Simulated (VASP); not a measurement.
# YSe (Fm-3m) in VASP: further runs, part 2 of 2

VASP 6.6.1.

**3. Relaxation of cell and atoms, PBE**

This run uses another cell than the first one, of 23.85 Å³/atom, 0.993 times its volume.

The input, INCAR:

```
SYSTEM = YSe
ALGO = Normal ; EDIFF = 1E-6
EDIFFG = -0.01 ; ENCUT = 600
GGA = PE ; IBRION = 2
ISIF = 3 ; ISMEAR = 0
LASPH = .True. ; LCHARG = .False.
LREAL = .False. ; LWAVE = .False.
NELM = 60 ; NSW = 100
PREC = Accurate ; SIGMA = 0.1
```

The input, KPOINTS:

```
k-points
0
Gamma
  16 16 16
  0 0 0
```

The input, POSCAR:

```
YSe
1.0
    0.0000000000      2.8783834000      2.8783834000
    2.8783834000      0.0000000000      2.8783834000
    2.8783834000      2.8783834000      0.0000000000
Y Se
1 1
Direct
    0.5000000000      0.5000000000      0.5000000000
    0.0000000000      0.0000000000      0.0000000000
```

Potentials or basis: VASP PAW PBE potentials, release 64 (Y_sv, Se).

On the command line:

```
$ cat potpaw_PBE.64/Y_sv/POTCAR potpaw_PBE.64/Se/POTCAR > POTCAR
$ mpirun -np 1 vasp_std > vasp.out
```

OUTCAR:

```text
SYSTEM = YSe
   EDIFF = 1E-6
   EDIFFG = -0.01
   ENCUT = 600
   GGA = PE
   IBRION = 2
   ISIF = 3
   ISMEAR = 0
   LASPH = .True.
   LREAL = .False.
   NELM = 60
   NSW = 100
   PREC = Accurate

 ion  position               nearest neighbor table
   1  0.500  0.500  0.500-   2 2.88   2 2.88   2 2.88   2 2.88   2 2.88   2 2.88
   2  0.000  0.000  0.000-   1 2.88   1 2.88   1 2.88   1 2.88   1 2.88   1 2.88

  LATTYP: Found a face centered cubic cell.
 ALAT       =     5.7567668000

  Lattice vectors:

 A1 = (   0.0000000000,   2.8783834000,   2.8783834000)
 A2 = (   2.8783834000,   0.0000000000,   2.8783834000)
 A3 = (   2.8783834000,   2.8783834000,   0.0000000000)

Analysis of symmetry for initial positions (statically):
=====================================================================
 Subroutine PRICEL returns:
 Original cell was already a primitive cell.

 Routine SETGRP: Setting up the symmetry group for a
 face centered cubic supercell.

 Subroutine GETGRP returns: Found 48 space group operations
 (whereof 48 operations were pure point group operations)
 out of a pool of 48 trial point group operations.

The static configuration has the point symmetry O_h .

Analysis of symmetry for dynamics (positions and initial velocities):
=====================================================================
 Subroutine PRICEL returns:
 Original cell was already a primitive cell.

 Routine SETGRP: Setting up the symmetry group for a
 face centered cubic supercell.

 Subroutine GETGRP returns: Found 48 space group operations
 (whereof 48 operations were pure point group operations)
 out of a pool of 48 trial point group operations.

The dynamic configuration has the point symmetry O_h .

 Subroutine INISYM returns: Found 48 space group operations
 (whereof 48 operations are pure point group operations),
 and found     1 'primitive' translations

----------------------------------------------------------------------------------------

                                     Primitive cell

  volume of cell :      47.6953
[... 135 lines left out ...]
  ext. energy  EPLUGINS =         0.00000000
  ---------------------------------------------------
  free energy    TOTEN  =       -13.49129722 eV

  energy without entropy =      -13.48646784  energy(sigma->0) =      -13.48888253

------------------------ aborting loop because EDIFF is reached ----------------------------------------

  FORCE on cell =-STRESS in cart. coord.  units (eV):
  Direction    XX          YY          ZZ          XY          YZ          ZX
  --------------------------------------------------------------------------------------
  -------------------------------------------------------------------------------------
  Total        0.1689166      0.1689166      0.1689166      0.0000000      0.0000000      0.0000000
  in kB        5.6742317      5.6742317      5.6742317      0.0000000      0.0000000      0.0000000
  external PRESSURE =       5.6742317 kB  Pullay stress =       0.0000000 kB
[... 59 lines left out ...]
--------------------------------------- Ionic step        3  -------------------------------------------

 number of electron      16.9999999 magnetization

 Free energy of the ion-electron system (eV)
  ---------------------------------------------------
  ext. energy  EPLUGINS =         0.00000000
  ---------------------------------------------------
  free energy    TOTEN  =       -13.49188503 eV

  energy without entropy =      -13.48701134  energy(sigma->0) =      -13.48944819

 E-fermi :   5.9226     XC(G=0): -10.1301

 val. band max:        5.9204661245   @ k =   0.0625   0.0625   0.0000
 cond. band min:       5.9386908729   @ k =  -0.4375   0.3125   0.1250
 fundamental gap:      0.0182247483
 Fermi energy:         5.9226069231

 k-point     1 :       0.0000    0.0000    0.0000
  band No.  band energies     occupation
      1     -37.8311      2.00000
      2     -17.7907      2.00000
      3     -17.7907      2.00000
      4     -17.7907      2.00000
      5      -9.2051      2.00000
      6       2.8706      2.00000
      7       2.8706      2.00000
      8       2.8706      2.00000
      9       5.7153      1.99663
     10       5.7153      1.99663
     11       5.7153      1.99663
     12       6.4648      0.00000
[... 331 lines left out ...]
 k-point    24 :      -0.0625    0.0625    0.0000
  band No.  band energies     occupation
      1     -37.8296      2.00000
      2     -17.8156      2.00000
      3     -17.7964      2.00000
      4     -17.7906      2.00000
      5      -9.1152      2.00000
      6       2.1890      2.00000
      7       2.5215      2.00000
      8       2.6846      2.00000
      9       5.8152      1.87124
     10       5.8164      1.86700
     11       6.0310      0.12545
     12       6.5629      0.00000

 [... further k-points ...]

------------------------ aborting loop because EDIFF is reached ----------------------------------------

  FORCE on cell =-STRESS in cart. coord.  units (eV):
  Direction    XX          YY          ZZ          XY          YZ          ZX
  --------------------------------------------------------------------------------------
  -------------------------------------------------------------------------------------
  Total        0.0023657      0.0023657      0.0023657      0.0000000      0.0000000     -0.0000000
  in kB        0.0789108      0.0789108      0.0789108      0.0000000      0.0000000     -0.0000000
  external PRESSURE =       0.0789108 kB  Pullay stress =       0.0000000 kB
[... 17 lines left out ...]
  FREE ENERGIE OF THE ION-ELECTRON SYSTEM (eV)
  ---------------------------------------------------
  free  energy   TOTEN  =       -13.4918850285 eV

  energy  without entropy=      -13.4870113427  energy(sigma->0) =      -13.48944819

 reached required accuracy - stopping structural energy minimisation
```

OSZICAR:

```text
N       E                     dE             d eps       ncg     rms          rms(c)
DAV:   1     0.619328372366E+02    0.61933E+02   -0.89778E+03  3480   0.143E+03
DAV:   2    -0.968616644602E+01   -0.71619E+02   -0.68173E+02  4352   0.258E+02
DAV:   3    -0.140294738759E+02   -0.43433E+01   -0.42838E+01  5696   0.473E+01
[... 23 lines left out ...]
DAV:   3    -0.134917750138E+02    0.56298E-03   -0.33759E-03  5176   0.363E-01    0.158E-01
DAV:   4    -0.134918395092E+02   -0.64495E-04   -0.13192E-04  4368   0.995E-02    0.734E-02
DAV:   5    -0.134918795380E+02   -0.40029E-04   -0.86509E-05  5932   0.389E-02    0.103E-02
DAV:   6    -0.134918840464E+02   -0.45084E-05   -0.57554E-06  5896   0.163E-02    0.903E-03
DAV:   7    -0.134918850285E+02   -0.98214E-06   -0.70480E-07  3176   0.635E-03
   3 F= -.13491885E+02 E0= -.13489448E+02  d E =-.587804E-03
```

Run time: 8.2 min. Hardware: 1 thread of AMD EPYC, shared host; peak memory 0.29 GiB.

What came out:

| Property | Result |
| --- | --- |
| Free energy | -13.4919 eV |
| Relaxed volume | 24.02 Å³/atom |
| Relaxed cell | a = 4.080 Å, b = 4.080 Å, c = 4.080 Å, α = 60.00°, β = 60.00°, γ = 60.00° |
| Space group after relaxing (to 0.05 Å) | Fm-3m (No. 225) |
| Energy gained by relaxing | 0.3 meV/atom |
| Ionic steps | 3 |
| Pressure after relaxing | 0.0 GPa |
| Band gap on the k mesh | none (metal or under the smearing width) |

Step by step:
```tsv
step	energy change (eV)	largest force (eV/Å)	pressure (GPa)	volume (Å³)
1	0.0000	0.0000	0.57	47.70
2	-0.0003	0.0000	-0.41	48.28
3	-0.0006	0.0000	0.01	48.03
```

Final structure:
```
CELL_PARAMETERS angstrom
0.00000 2.88515 2.88515
2.88515 0.00000 2.88515
2.88515 2.88515 0.00000
ATOMIC_POSITIONS crystal
Y 0.50000 0.50000 0.50000
Se 0.00000 0.00000 0.00000
```

Levels at points of the mesh, in eV from the Fermi level:
| k point | band 5 | band 6 | band 7 | band 8 | band 9 | band 10 | band 11 | band 12 |
| --- | --- | --- | --- | --- | --- | --- | --- | --- |
| (0.00, 0.00, 0.00) | -15.13 | -3.05 | -3.05 | -3.05 | -0.21 | -0.21 | -0.21 | 0.54 |
| (0.50, 0.00, 0.00) | -14.12 | -6.80 | -4.84 | -4.84 | 1.67 | 2.21 | 2.21 | 2.28 |
| (0.50, 0.50, 0.00) | -14.54 | -5.46 | -3.91 | -3.91 | -2.10 | 1.61 | 2.36 | 3.07 |

**4. Single point, PBE**

This run uses another cell than the first one, of 23.85 Å³/atom, 0.993 times its volume.

The input, INCAR:

```
PREC = Accurate
ENCUT = 520
EDIFF = 1E-6
ISMEAR = 0
SIGMA = 0.1
LREAL = F
LASPH = T
NELM = 60
ALGO = Normal
ISIF = 2
LWAVE = F
LCHARG = F
GGA = PE
NBANDS = 16
```

The input, KPOINTS:

```
regular mesh
0
Gamma
  6 6 6
```

POSCAR is that of step 3.

On the command line:

```
$ cat potpaw_PBE.64/Y_sv/POTCAR potpaw_PBE.64/Se/POTCAR > POTCAR
$ mpirun -np 1 vasp_std > vasp.out
```

Wall time 33 s (1 thread of AMD EPYC, shared host); peak memory 0.15 GiB.

Results (log left out):

```yaml
Free_energy: -13.5110 eV
Pressure: 0.5 GPa
Band_gap_on_the_k_mesh: none (metal or under the smearing width)
```

Levels at points of the mesh, in eV from the Fermi level:
| k point | band 6 | band 7 | band 8 | band 9 | band 10 | band 11 | band 12 | band 13 |
| --- | --- | --- | --- | --- | --- | --- | --- | --- |
| (0.00, 0.00, 0.00) | -3.07 | -3.07 | -3.07 | -0.24 | -0.24 | -0.24 | 0.51 | 0.51 |
| (0.50, 0.00, 0.00) | -6.86 | -4.89 | -4.89 | 1.65 | 2.20 | 2.20 | 2.27 | 5.51 |
| (0.50, 0.50, 0.00) | -5.50 | -3.93 | -3.93 | -2.15 | 1.59 | 2.37 | 3.06 | 3.06 |

**5. The runs side by side**

| task | cell | k mesh | cutoff (eV) | gap on the mesh (eV) | pressure (GPa) |
| --- | --- | --- | --- | --- | --- |
| single point | Fm-3m, 24.01 Å³/atom | 16 × 16 × 16 | 520 | none | 0.0 |
| relaxation of cell and atoms | relaxed | 16 × 16 × 16 | 600 | none | 0.0 |
| single point | Fm-3m, 23.85 Å³/atom | 6 × 6 × 6 | 520 | none | 0.5 |

Alike in all rows: level PBE; potentials or basis VASP PAW PBE potentials, release 64 (Y_sv, Se); no spin polarisation; smearing gaussian 0.1 eV.

Absolute energies hang on the potentials; compare differences alone.
